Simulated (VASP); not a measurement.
# ScHg (Pm-3m) in VASP: further runs

Aim: see how the results for ScHg move with the level of theory and the settings. Levels: PBEsol, BLYP+D3(BJ), LDA. Tasks: single point.

Everything below comes from runs of VASP 6.6.1. Logs are shortened: lines on timing, memory, paths and dates and some standing lists are left out, and cuts for length are marked.

## 1. The structure

Symmetry: Pm-3m, No. 221, cubic system. Conventional cell: a = 3.463 Å, b = 3.463 Å, c = 3.463 Å, α = 90.00°, β = 90.00°, γ = 90.00°. Sc (site symmetry m-3m) is surrounded by 8 Hg at 3.00 Å. Hg (site symmetry m-3m) has 8 Sc at 3.00 Å as nearest neighbours.

## 2. Single point, PBEsol

The input, INCAR:

```
PREC = Accurate
ENCUT = 520
EDIFF = 1E-6
ISMEAR = -1
SIGMA = 0.1
LREAL = F
LASPH = T
NELM = 60
ALGO = Normal
ISIF = 2
LWAVE = F
LCHARG = F
GGA = PS
NBANDS = 18
```

The input, KPOINTS:

```
Automatic mesh
0
Gamma
  4 4 4
  0.5 0.5 0.5
```

The input, POSCAR:

```
ScHg
1.0
    3.4632192022      0.0000000000      0.0000000000
    0.0000000000      3.4632192022      0.0000000000
    0.0000000000      0.0000000000      3.4632192022
Sc Hg
1 1
Direct
    0.5000000000      0.5000000000      0.5000000000
    0.0000000000      0.0000000000      0.0000000000
```

Potentials or basis: VASP PAW PBE potentials, release 64 (Sc_sv, Hg).

Run with:

```sh
cat potpaw_PBE.64/Sc_sv/POTCAR potpaw_PBE.64/Hg/POTCAR > POTCAR
mpirun -np 1 vasp_std > vasp.out
```

OUTCAR:

```text
PREC = Accurate
   ENCUT = 520
   EDIFF = 1E-6
   ISMEAR = -1
   LREAL = F
   LASPH = T
   NELM = 60
   ISIF = 2
   GGA = PS

 ion  position               nearest neighbor table
   1  0.500  0.500  0.500-   2 3.00   2 3.00   2 3.00   2 3.00   2 3.00   2 3.00   2 3.00   2 3.00

   2  0.000  0.000  0.000-   1 3.00   1 3.00   1 3.00   1 3.00   1 3.00   1 3.00   1 3.00   1 3.00

  LATTYP: Found a simple cubic cell.
 ALAT       =     3.4632192022

  Lattice vectors:

 A1 = (   3.4632192022,   0.0000000000,   0.0000000000)
 A2 = (   0.0000000000,   3.4632192022,   0.0000000000)
 A3 = (   0.0000000000,   0.0000000000,   3.4632192022)

Analysis of symmetry for initial positions (statically):
=====================================================================
 Subroutine PRICEL returns:
 Original cell was already a primitive cell.

 Routine SETGRP: Setting up the symmetry group for a
 simple cubic supercell.

 Subroutine GETGRP returns: Found 48 space group operations
 (whereof 48 operations were pure point group operations)
 out of a pool of 48 trial point group operations.

The static configuration has the point symmetry O_h .

Analysis of symmetry for dynamics (positions and initial velocities):
=====================================================================
 Subroutine PRICEL returns:
 Original cell was already a primitive cell.

 Routine SETGRP: Setting up the symmetry group for a
 simple cubic supercell.

 Subroutine GETGRP returns: Found 48 space group operations
 (whereof 48 operations were pure point group operations)
 out of a pool of 48 trial point group operations.

The dynamic configuration has the point symmetry O_h .

 Subroutine INISYM returns: Found 48 space group operations
 (whereof 48 operations are pure point group operations),
 and found     1 'primitive' translations

----------------------------------------------------------------------------------------

                                     Primitive cell

  volume of cell :      41.5375

  direct lattice vectors                    reciprocal lattice vectors
     3.463219202  0.000000000  0.000000000     0.288748688  0.000000000  0.000000000
     0.000000000  3.463219202  0.000000000     0.000000000  0.288748688  0.000000000
     0.000000000  0.000000000  3.463219202     0.000000000  0.000000000  0.288748688

  length of vectors
     3.463219202  3.463219202  3.463219202     0.288748688  0.288748688  0.288748688

  position of ions in fractional coordinates (direct lattice)
     0.500000000  0.500000000  0.500000000
     0.000000000  0.000000000  0.000000000

  ion indices of the primitive-cell ions
   primitive index   ion index
                 1           1
                 2           2

----------------------------------------------------------------------------------------

 KPOINTS: Automatic mesh

Automatic generation of k-mesh.
 Grid dimensions read from file:
 generate k-points for:    4    4    4

 Generating k-lattice:

  Cartesian coordinates                     Fractional coordinates (reciprocal lattice)
     0.072187172  0.000000000  0.000000000     0.250000000  0.000000000  0.000000000
     0.000000000  0.072187172  0.000000000     0.000000000  0.250000000  0.000000000
     0.000000000  0.000000000  0.072187172     0.000000000  0.000000000  0.250000000

  Length of vectors
     0.072187172  0.072187172  0.072187172

  Shift w.r.t. Gamma in fractional coordinates (k-lattice)
     0.500000000  0.500000000  0.500000000

 Subroutine IBZKPT returns following result:
 ===========================================

 Found      4 irreducible k-points:

 Following reciprocal coordinates:
            Coordinates               Weight
  0.125000  0.125000  0.125000      8.000000
  0.375000  0.125000  0.125000     24.000000
  0.375000  0.375000  0.125000     24.000000
  0.375000  0.375000  0.375000      8.000000
   k-points           NKPTS =      4   k-points in BZ     NKDIM =      4   number of bands    NBANDS=     18
   number of dos      NEDOS =    301   number of ions     NIONS =      2
   total plane-waves  NPLWV =  21952
   dimension x,y,z NGX =    28 NGY =   28 NGZ =   28
   dimension x,y,z NGXF=    56 NGYF=   56 NGZF=   56
   ions per type =               1   1
   NGX,Y,Z   is equivalent  to a cutoff of  13.44, 13.44, 13.44 a.u.
   NGXF,Y,Z  is equivalent  to a cutoff of  26.88, 26.88, 26.88 a.u.
 SYSTEM =  unknown system
   PREC   = accura    normal or accurate (medium, high low for compatibility)
   ISTART =      0    job   : 0-new  1-cont  2-samecut
   ICHARG =      2    charge: 1-file 2-atom 10-const
   ISPIN  =      1    spin polarized calculation?
   LNONCOLLINEAR =      F non collinear calculations
   LSORBIT =      F    spin-orbit coupling
   LASPH  =      T    aspherical Exc in radial PAW
   ENCUT  =  520.0 eV  38.22 Ry    6.18 a.u.   6.44  6.44  6.44*2*pi/ulx,y,z
   NELM   =     60;   NELMIN=  2; NELMDL= -5     # of ELM steps
   EDIFF  = 0.1E-05   stopping-criterion for ELM
   LREAL  =      F    real-space projection
   EDIFFG = 0.1E-04   stopping-criterion for IOM
   NSW    =      0    number of steps for IOM
   IBRION =     -1    ionic relax: 0-MD 1-quasi-New 2-CG
   NFREE  =      0    steps in history (QN), initial steepest desc. (CG)
   ISIF   =      2    stress and relaxation
   ISYM   =      2    0-nonsym 1-usesym 2-fastsym
   POTIM  = 0.5000    time-step for ionic-motion
   TEBEG  =    0.0;   TEEND  =   0.0 temperature during run
   PSTRESS=    0.0 pullay stress
   NELECT =      23.0000    total number of electrons
   NUPDOWN=      -1.0000    fix difference up-down
   EMIN   =  10.00;   EMAX   =-10.00  energy-range for DOS
   EFERMI =   0.00;   METHOD = LEGACY
   ISMEAR =    -1;   SIGMA  =   0.10  broadening in eV -4-tet -1-fermi 0-gaus
   EFERMI_NEDOS =   21; number of points for ismear=-14 and -15
   IALGO  =     38    algorithm
   IMIX   =      4    mixing-type and parameters
     AMIX     =   0.40;   BMIX     =  1.00
     AMIX_MAG =   1.60;   BMIX_MAG =  1.00
  volume/ion in A,a.u.               =      20.77       140.15
  Fermi-wavevector in a.u.,A,eV,Ry     =   1.344325  2.540405 24.588564  1.807208
  Thomas-Fermi vector in A             =   2.472327
   LORBIT       =      0    0 simple, 1 ext, 2 COOP (PROOUT), +10 PAW based schemes
   GGA     = PS    functional components
   LHFCALC =     F    Hartree Fock is set to
   AEXX    =    0.0000 exact exchange contribution
   IVDW    =     0    specifies the selected vdW correction
   LEPSILON=     F    determine dielectric tensor
   LRPA    =     F    only Hartree local field effects (RPA)
 non-spin polarized calculation
  energy-cutoff  :      520.00
  volume of cell :       41.54
 maximum number of plane-waves:      1136
 NGX is ok and might be reduce to    28
   NGX = 13   NGY = 13   NGZ = 13

 number of electron      22.9999994 magnetization

 Free energy of the ion-electron system (eV)
  ---------------------------------------------------
  ext. energy  EPLUGINS =         0.00000000
  ---------------------------------------------------
  free energy    TOTEN  =        -8.40241666 eV

  energy without entropy =       -8.33918347  energy(sigma->0) =       -8.37080007

 E-fermi :   4.6008     XC(G=0): -11.2546

 val. band max:        3.7336866078   @ k =   0.3750   0.3750   0.1250
 cond. band min:       4.7264468511   @ k =   0.1250   0.1250   0.1250
 fundamental gap:      0.9927602433
 Fermi energy:         4.6008389976

 k-point     1 :       0.1250    0.1250    0.1250
  band No.  band energies     occupation
      1     -45.3519      2.00000
      2     -24.0325      2.00000
      3     -24.0280      2.00000
      4     -24.0280      2.00000
      5      -3.5226      2.00000
      6      -3.3310      2.00000
[... 10 lines left out ...]
     17       9.7374      0.00000
     18       9.7374      0.00000

 k-point     2 :       0.3750    0.1250    0.1250
  band No.  band energies     occupation
      1     -45.3448      2.00000
      2     -24.1216      2.00000
      3     -24.0218      2.00000
      4     -24.0217      2.00000
      5      -3.2139      2.00000
      6      -3.1254      2.00000
[... 10 lines left out ...]
     17      11.1841      0.00000
     18      12.4248      0.00000

 k-point     3 :       0.3750    0.3750    0.1250
  band No.  band energies     occupation
      1     -45.3380      2.00000
      2     -24.1093      2.00000
      3     -24.1064      2.00000
      4     -24.0128      2.00000
      5      -3.3857      2.00000
      6      -3.1701      2.00000
[... 10 lines left out ...]
     17       8.7906      0.00000
     18      11.5641      0.00000

 k-point     4 :       0.3750    0.3750    0.3750
  band No.  band energies     occupation
      1     -45.3312      2.00000
      2     -24.0995      2.00000
      3     -24.0995      2.00000
      4     -24.0995      2.00000
      5      -3.2895      2.00000
      6      -3.1895      2.00000
[... 10 lines left out ...]
     17       9.8922      0.00000
     18       9.8922      0.00000

------------------------ aborting loop because EDIFF is reached ----------------------------------------

  FORCE on cell =-STRESS in cart. coord.  units (eV):
  Direction    XX          YY          ZZ          XY          YZ          ZX
  --------------------------------------------------------------------------------------
  -------------------------------------------------------------------------------------
  Total        0.0344967      0.0344967      0.0344967     -0.0000000     -0.0000000      0.0000000
  in kB        1.3306003      1.3306003      1.3306003     -0.0000000     -0.0000000      0.0000000
  external PRESSURE =       1.3306003 kB  Pullay stress =       0.0000000 kB

 VOLUME and BASIS-vectors are now :
 -----------------------------------------------------------------------------
  energy-cutoff  :      520.00
  volume of cell :       41.54
      direct lattice vectors                 reciprocal lattice vectors
     3.463219202  0.000000000  0.000000000     0.288748688  0.000000000  0.000000000
     0.000000000  3.463219202  0.000000000     0.000000000  0.288748688  0.000000000
     0.000000000  0.000000000  3.463219202     0.000000000  0.000000000  0.288748688

 POSITION                                       TOTAL-FORCE (eV/Angst)
 -----------------------------------------------------------------------------------
      1.73161      1.73161      1.73161         0.000000      0.000000      0.000000
      0.00000      0.00000      0.00000         0.000000      0.000000      0.000000
 -----------------------------------------------------------------------------------
    total drift:                                0.000000      0.000000      0.000000

  FREE ENERGIE OF THE ION-ELECTRON SYSTEM (eV)
  ---------------------------------------------------
  free  energy   TOTEN  =        -8.4024166604 eV

  energy  without entropy=       -8.3391834717  energy(sigma->0) =       -8.37080007
```

It took 9.7 s on 1 thread of AMD EPYC 7R13, shared host; peak memory 0.16 GiB.

What came out:

| Quantity | Value |
| --- | --- |
| Free energy | -8.4024 eV |
| Pressure | 0.1 GPa |
| Band gap on the k mesh | none (metal or under the smearing width) |

Levels at points of the mesh, in eV from the Fermi level:
```tsv
k point	band 9	band 10	band 11	band 12	band 13	band 14
(0.12, 0.12, 0.12)	-7.33	-7.25	0.13	0.13	1.17	1.90
```

Caveat: the k mesh is coarse (spacing up to 0.45 Å⁻¹), so the values aren't converged; the PAW data sets were made with another functional, which shifts forces and pressure a little.

(Continued in part 2 of 2.)
